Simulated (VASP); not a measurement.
# CaNi2 (Fd-3m) in VASP: notebook

CaNi2 is run at these levels: PBEsol; tasks: single point.

Everything below comes from runs of VASP 6.6.1. Logs are shortened: lines on timing, memory, paths and dates and some standing lists are left out, and cuts for length are marked.

**1. The cell of the first run**

It takes space group Fd-3m (No. 227, cubic). Conventional cell: a = 6.922 Å, b = 6.922 Å, c = 6.922 Å, α = 90.00°, β = 90.00°, γ = 90.00°. Ca (site symmetry -43m) has 12 Ni at 2.87 Å and 4 Ca at 3.00 Å within 3.8 Å. Within 3.2 Å of Ni (site symmetry -3m) lie 6 Ni at 2.45 Å and 6 Ca at 2.87 Å.

**2. Single point, PBEsol (volume scaled by 0.94)**

INCAR reads:

```
SYSTEM = CaNi2
PREC = Accurate
ENCUT = 520
EDIFF = 1E-6
ISMEAR = 0
SIGMA = 0.1
LREAL = .FALSE.
LASPH = .TRUE.
NELM = 100
ALGO = Fast
ISIF = 2
LWAVE = .FALSE.
LCHARG = .FALSE.
GGA = PS
NBANDS = 39
```

KPOINTS reads:

```
regular mesh
0
G
  10 10 10
  0 0 0
```

POSCAR reads:

```
CaNi2
1.0
    0.0000000000      3.4608233143      3.4608233143
    3.4608233143      0.0000000000      3.4608233143
    3.4608233143      3.4608233143      0.0000000000
Ca Ni
2 4
Direct
    0.0000000000      0.0000000000      0.0000000000
    0.2500000000      0.2500000000      0.2500000000
    0.6250000000      0.6250000000      0.6250000000
    0.1250000000      0.6250000000      0.6250000000
    0.6250000000      0.1250000000      0.6250000000
    0.6250000000      0.6250000000      0.1250000000
```

Potentials or basis: VASP PAW PBE potentials, release 64 (Ca_sv, Ni).

Run with:

```sh
$ cat potpaw_PBE.64/Ca_sv/POTCAR potpaw_PBE.64/Ni/POTCAR > POTCAR
$ mpirun -np 1 vasp_std > vasp.out
```

OUTCAR:

```text
SYSTEM = CaNi2
   PREC = Accurate
   ENCUT = 520
   EDIFF = 1E-6
   ISMEAR = 0
   LREAL = .FALSE.
   LASPH = .TRUE.
   NELM = 100
   ISIF = 2
   GGA = PS

 ion  position               nearest neighbor table
   1  0.000  0.000  0.000-   3 2.87   3 2.87   3 2.87   4 2.87   5 2.87   6 2.87   5 2.87   4 2.87
                             4 2.87   6 2.87   6 2.87   5 2.87   2 3.00   2 3.00   2 3.00   2 3.00
   2  0.250  0.250  0.250-   4 2.87   5 2.87   6 2.87   3 2.87   3 2.87   3 2.87   4 2.87   5 2.87
                             6 2.87   4 2.87   5 2.87   6 2.87   1 3.00   1 3.00   1 3.00   1 3.00
   3  0.625  0.625  0.625-   4 2.45   5 2.45   6 2.45   6 2.45   5 2.45   4 2.45   1 2.87   2 2.87
                             1 2.87   2 2.87   1 2.87   2 2.87
   4  0.125  0.625  0.625-   3 2.45   6 2.45   5 2.45   3 2.45   5 2.45   6 2.45   1 2.87   2 2.87
                             1 2.87   2 2.87   2 2.87   1 2.87
   5  0.625  0.125  0.625-   3 2.45   6 2.45   3 2.45   4 2.45   6 2.45   4 2.45   1 2.87   2 2.87
                             1 2.87   2 2.87   1 2.87   2 2.87
   6  0.625  0.625  0.125-   3 2.45   3 2.45   4 2.45   5 2.45   5 2.45   4 2.45   1 2.87   2 2.87
                             1 2.87   2 2.87   1 2.87   2 2.87

  LATTYP: Found a face centered cubic cell.
 ALAT       =     6.9216466286

  Lattice vectors:

 A1 = (   0.0000000000,   3.4608233143,   3.4608233143)
 A2 = (   3.4608233143,   0.0000000000,   3.4608233143)
 A3 = (   3.4608233143,   3.4608233143,   0.0000000000)

Analysis of symmetry for initial positions (statically):
=====================================================================
 Subroutine PRICEL returns:
 Original cell was already a primitive cell.

 Routine SETGRP: Setting up the symmetry group for a
 face centered cubic supercell.

 Subroutine GETGRP returns: Found 48 space group operations
 (whereof 24 operations were pure point group operations)
 out of a pool of 48 trial point group operations.

The static configuration has the point symmetry T_d .
 The point group associated with its full space group is O_h .

Analysis of symmetry for dynamics (positions and initial velocities):
=====================================================================
 Subroutine PRICEL returns:
 Original cell was already a primitive cell.

 Routine SETGRP: Setting up the symmetry group for a
 face centered cubic supercell.

 Subroutine GETGRP returns: Found 48 space group operations
 (whereof 24 operations were pure point group operations)
 out of a pool of 48 trial point group operations.

The dynamic configuration has the point symmetry T_d .
 The point group associated with its full space group is O_h .

 Subroutine INISYM returns: Found 48 space group operations
 (whereof 24 operations are pure point group operations),
 and found     1 'primitive' translations

----------------------------------------------------------------------------------------

                                     Primitive cell

  volume of cell :      82.9026

  direct lattice vectors                    reciprocal lattice vectors
     0.000000000  3.460823314  3.460823314    -0.144474293  0.144474293  0.144474293
     3.460823314  0.000000000  3.460823314     0.144474293 -0.144474293  0.144474293
     3.460823314  3.460823314  0.000000000     0.144474293  0.144474293 -0.144474293

  length of vectors
     4.894343268  4.894343268  4.894343268     0.250236815  0.250236815  0.250236815

  position of ions in fractional coordinates (direct lattice)
     0.000000000  0.000000000  0.000000000
     0.250000000  0.250000000  0.250000000
     0.625000000  0.625000000  0.625000000
     0.125000000  0.625000000  0.625000000
     0.625000000  0.125000000  0.625000000
     0.625000000  0.625000000  0.125000000

  ion indices of the primitive-cell ions
   primitive index   ion index
                 1           1
                 2           2
                 3           3
                 4           4
                 5           5
                 6           6

----------------------------------------------------------------------------------------

 KPOINTS: regular mesh

Automatic generation of k-mesh.
 Grid dimensions read from file:
 generate k-points for:   10   10   10

 Generating k-lattice:

  Cartesian coordinates                     Fractional coordinates (reciprocal lattice)
    -0.014447429  0.014447429  0.014447429     0.100000000  0.000000000  0.000000000
     0.014447429 -0.014447429  0.014447429     0.000000000  0.100000000  0.000000000
     0.014447429  0.014447429 -0.014447429     0.000000000  0.000000000  0.100000000

  Length of vectors
     0.025023682  0.025023682  0.025023682

  Shift w.r.t. Gamma in fractional coordinates (k-lattice)
     0.000000000  0.000000000  0.000000000

 Subroutine IBZKPT returns following result:
 ===========================================

 Found     47 irreducible k-points:

 Following reciprocal coordinates:
            Coordinates               Weight
  0.000000  0.000000  0.000000      1.000000
  0.100000  0.000000  0.000000      8.000000
  0.200000  0.000000  0.000000      8.000000
  0.300000  0.000000  0.000000      8.000000
  0.400000  0.000000  0.000000      8.000000
  0.500000  0.000000  0.000000      4.000000
[... 16 lines left out ...]
  0.300000  0.300000  0.000000      6.000000
  0.400000  0.300000  0.000000     24.000000
 [... further k-points ...]
   k-points           NKPTS =     47   k-points in BZ     NKDIM =     47   number of bands    NBANDS=     39
   number of dos      NEDOS =    301   number of ions     NIONS =      6
   total plane-waves  NPLWV =  46656
   dimension x,y,z NGX =    36 NGY =   36 NGZ =   36
   dimension x,y,z NGXF=    72 NGYF=   72 NGZF=   72
   ions per type =               2   4
   NGX,Y,Z   is equivalent  to a cutoff of  12.23, 12.23, 12.23 a.u.
   NGXF,Y,Z  is equivalent  to a cutoff of  24.46, 24.46, 24.46 a.u.
 SYSTEM =  CaNi2
   PREC   = accura    normal or accurate (medium, high low for compatibility)
   ISTART =      0    job   : 0-new  1-cont  2-samecut
   ICHARG =      2    charge: 1-file 2-atom 10-const
   ISPIN  =      1    spin polarized calculation?
   LNONCOLLINEAR =      F non collinear calculations
   LSORBIT =      F    spin-orbit coupling
   LASPH  =      T    aspherical Exc in radial PAW
   ENCUT  =  520.0 eV  38.22 Ry    6.18 a.u.   9.10  9.10  9.10*2*pi/ulx,y,z
   NELM   =    100;   NELMIN=  2; NELMDL= -5     # of ELM steps
   EDIFF  = 0.1E-05   stopping-criterion for ELM
   LREAL  =      F    real-space projection
   EDIFFG = 0.1E-04   stopping-criterion for IOM
   NSW    =      0    number of steps for IOM
   IBRION =     -1    ionic relax: 0-MD 1-quasi-New 2-CG
   NFREE  =      0    steps in history (QN), initial steepest desc. (CG)
   ISIF   =      2    stress and relaxation
   ISYM   =      2    0-nonsym 1-usesym 2-fastsym
   POTIM  = 0.5000    time-step for ionic-motion
   TEBEG  =    0.0;   TEEND  =   0.0 temperature during run
   PSTRESS=    0.0 pullay stress
   NELECT =      60.0000    total number of electrons
   NUPDOWN=      -1.0000    fix difference up-down
   EMIN   =  10.00;   EMAX   =-10.00  energy-range for DOS
   EFERMI =   0.00;   METHOD = LEGACY
   ISMEAR =     0;   SIGMA  =   0.10  broadening in eV -4-tet -1-fermi 0-gaus
   EFERMI_NEDOS =   21; number of points for ismear=-14 and -15
   IALGO  =     68    algorithm
   IMIX   =      4    mixing-type and parameters
     AMIX     =   0.40;   BMIX     =  1.00
     AMIX_MAG =   1.60;   BMIX_MAG =  1.00
  volume/ion in A,a.u.               =      13.82        93.24
  Fermi-wavevector in a.u.,A,eV,Ry     =   1.469837  2.777589 29.394307  2.160421
  Thomas-Fermi vector in A             =   2.585166
   LORBIT       =      0    0 simple, 1 ext, 2 COOP (PROOUT), +10 PAW based schemes
   GGA     = PS    functional components
   LHFCALC =     F    Hartree Fock is set to
   AEXX    =    0.0000 exact exchange contribution
   IVDW    =     0    specifies the selected vdW correction
   LEPSILON=     F    determine dielectric tensor
   LRPA    =     F    only Hartree local field effects (RPA)
 non-spin polarized calculation
 RMM-DIIS sequential band-by-band and
 Gauss-broadening in eV      SIGMA  =   0.10
  energy-cutoff  :      520.00
  volume of cell :       82.90
 maximum number of plane-waves:      2252
   NGX = 19   NGY = 19   NGZ = 19

 number of electron      59.9999973 magnetization

 Free energy of the ion-electron system (eV)
  ---------------------------------------------------
  ext. energy  EPLUGINS =         0.00000000
  ---------------------------------------------------
  free energy    TOTEN  =       -29.77792146 eV

  energy without entropy =      -29.74972597  energy(sigma->0) =      -29.76382372

 E-fermi :   7.3305     XC(G=0): -12.1241

 val. band max:        7.3297423254   @ k =  -0.2000   0.1000   0.0000
 cond. band min:       7.3503254780   @ k =  -0.3000   0.1000   0.0000
 fundamental gap:      0.0205831526
 Fermi energy:         7.3304503554

 k-point     1 :       0.0000    0.0000    0.0000
  band No.  band energies     occupation
      1     -32.5762      2.00000
      2     -32.3319      2.00000
      3     -13.9320      2.00000
      4     -13.9320      2.00000
      5     -13.9320      2.00000
      6     -13.4854      2.00000
[... 31 lines left out ...]
     38      10.2211      0.00000
     39      13.8918      0.00000

 k-point     2 :       0.1000    0.0000    0.0000
  band No.  band energies     occupation
      1     -32.5717      2.00000
      2     -32.3364      2.00000
      3     -13.9383      2.00000
      4     -13.9383      2.00000
      5     -13.9337      2.00000
      6     -13.4872      2.00000
[... 31 lines left out ...]
     38      10.5722      0.00000
     39      13.8392      0.00000

 k-point     3 :       0.2000    0.0000    0.0000
  band No.  band energies     occupation
      1     -32.5590      2.00000
      2     -32.3491      2.00000
      3     -13.9540      2.00000
      4     -13.9540      2.00000
      5     -13.9411      2.00000
      6     -13.4887      2.00000
[... 31 lines left out ...]
     38      11.1324      0.00000
     39      13.7052      0.00000

 k-point     4 :       0.3000    0.0000    0.0000
  band No.  band energies     occupation
      1     -32.5408      2.00000
      2     -32.3672      2.00000
      3     -13.9720      2.00000
      4     -13.9720      2.00000
      5     -13.9555      2.00000
      6     -13.4844      2.00000
[... 31 lines left out ...]
     38      11.3449      0.00000
     39      13.5355      0.00000
[... 754 lines left out ...]
     38      11.5587      0.00000
     39      12.9087      0.00000

 k-point    23 :       0.3000    0.3000    0.0000
  band No.  band energies     occupation
      1     -32.5255      2.00000
      2     -32.3825      2.00000
      3     -14.0206      2.00000
      4     -14.0206      2.00000
      5     -13.8422      2.00000
      6     -13.5991      2.00000
[... 31 lines left out ...]
     38      11.8636      0.00000
     39      12.6734      0.00000

 k-point    24 :       0.4000    0.3000    0.0000
  band No.  band energies     occupation
      1     -32.5079      2.00000
      2     -32.4001      2.00000
      3     -14.0422      2.00000
      4     -14.0342      2.00000
      5     -13.8185      2.00000
      6     -13.6247      2.00000
[... 31 lines left out ...]
     38      12.0824      0.00000
     39      12.3353      0.00000

 [... further k-points ...]
[... 5 lines left out ...]
  --------------------------------------------------------------------------------------
  -------------------------------------------------------------------------------------
  Total        4.0067673      4.0067673      4.0067673      0.0000000      0.0000000      0.0000000
  in kB       77.4348431     77.4348431     77.4348431      0.0000000      0.0000000      0.0000000
  external PRESSURE =      77.4348431 kB  Pullay stress =       0.0000000 kB

 VOLUME and BASIS-vectors are now :
 -----------------------------------------------------------------------------
  energy-cutoff  :      520.00
  volume of cell :       82.90
      direct lattice vectors                 reciprocal lattice vectors
     0.000000000  3.460823314  3.460823314    -0.144474293  0.144474293  0.144474293
     3.460823314  0.000000000  3.460823314     0.144474293 -0.144474293  0.144474293
     3.460823314  3.460823314  0.000000000     0.144474293  0.144474293 -0.144474293

 POSITION                                       TOTAL-FORCE (eV/Angst)
 -----------------------------------------------------------------------------------
      0.00000      0.00000      0.00000        -0.000000     -0.000000     -0.000000
      1.73041      1.73041      1.73041         0.000000      0.000000      0.000000
      4.32603      4.32603      4.32603        -0.000000     -0.000000      0.000000
      4.32603      2.59562      2.59562        -0.000000     -0.000000      0.000000
      2.59562      4.32603      2.59562        -0.000000     -0.000000      0.000000
      2.59562      2.59562      4.32603        -0.000000     -0.000000      0.000000
 -----------------------------------------------------------------------------------
    total drift:                                0.000000      0.000000      0.000000

  FREE ENERGIE OF THE ION-ELECTRON SYSTEM (eV)
  ---------------------------------------------------
  free  energy   TOTEN  =       -29.7779214631 eV

  energy  without entropy=      -29.7497259672  energy(sigma->0) =      -29.76382372
```

Wall time 4 min (1 thread of Intel Xeon Platinum 8488C (Sapphire Rapids), shared host); peak memory 0.28 GiB.

What came out:

```yaml
Free_energy: -29.7779 eV
Pressure: 7.7 GPa
Band_gap_on_the_k_mesh: zero (band 30 reaches 7.64 eV, above the bottom of band 31 at 7.19 eV)
```

Levels at points of the mesh, in eV from the Fermi level:
```
           k point  band 28  band 29  band 30  band 31  band 32  band 33
(0.00, 0.00, 0.00)     0.15     0.15     0.31     0.31     0.59     0.59
(0.50, 0.00, 0.00)    -0.72    -0.72     0.15     1.21     1.77     1.77
(0.50, 0.50, 0.00)    -0.83    -0.79    -0.79     0.72     0.72     1.80
```

Caveat: the PAW data sets were made with another functional, which shifts forces and pressure a little. Spin polarisation is off, so any magnetic state and its effect on volume and gap are missing.

**3. Single point, PBEsol (volume scaled by 0.97)**

INCAR reads:

```
PREC = Accurate
ENCUT = 520
EDIFF = 1E-6
ISMEAR = 0
SIGMA = 0.1
LREAL = False
LASPH = True
NELM = 100
ALGO = Fast
ISIF = 2
LWAVE = False
LCHARG = False
GGA = PS
NBANDS = 39
```

KPOINTS reads:

```
regular mesh
0
Gamma
  10 10 10
```

Changes to POSCAR since step 2:

```diff
@@ -2,5 +2,5 @@
 1.0
-    0.0000000000      3.4608233143      3.4608233143
-    3.4608233143      0.0000000000      3.4608233143
-    3.4608233143      3.4608233143      0.0000000000
+    0.0000000000      3.4972557107      3.4972557107
+    3.4972557107      0.0000000000      3.4972557107
+    3.4972557107      3.4972557107      0.0000000000
 Ca Ni
```

Potentials or basis: VASP PAW PBE potentials, release 64 (Ca_sv, Ni).

Run with:

```sh
$ cat potpaw_PBE.64/Ca_sv/POTCAR potpaw_PBE.64/Ni/POTCAR > POTCAR
$ mpirun -np 1 vasp_std > vasp.out
```

Wall time 6.6 min (1 thread of Intel Xeon Platinum 8488C (Sapphire Rapids), shared host); peak memory 0.32 GiB.

It converged, with:

```yaml
Free_energy: -29.8723 eV
Pressure: 4.0 GPa
Band_gap_on_the_k_mesh: zero (band 30 reaches 7.37 eV, above the bottom of band 31 at 6.86 eV)
```

Levels at points of the mesh, in eV from the Fermi level:
```csv
k point,band 26,band 27,band 28,band 29,band 30,band 31,band 32,band 33,band 34,band 35
"(0.00, 0.00, 0.00)",-0.78,0.14,0.14,0.14,0.37,0.37,0.60,0.60,0.60,0.86
"(0.50, 0.00, 0.00)",-0.86,-0.86,-0.68,-0.68,0.14,1.18,1.74,1.74,1.82,1.82
"(0.50, 0.50, 0.00)",-1.49,-0.79,-0.79,-0.75,-0.75,0.70,0.70,1.72,1.72,3.28
```

Caveat: the PAW data sets were made with another functional, which shifts forces and pressure a little. Spin polarisation is off, so any magnetic state and its effect on volume and gap are missing.

(Part 1 of 3 ends here.)
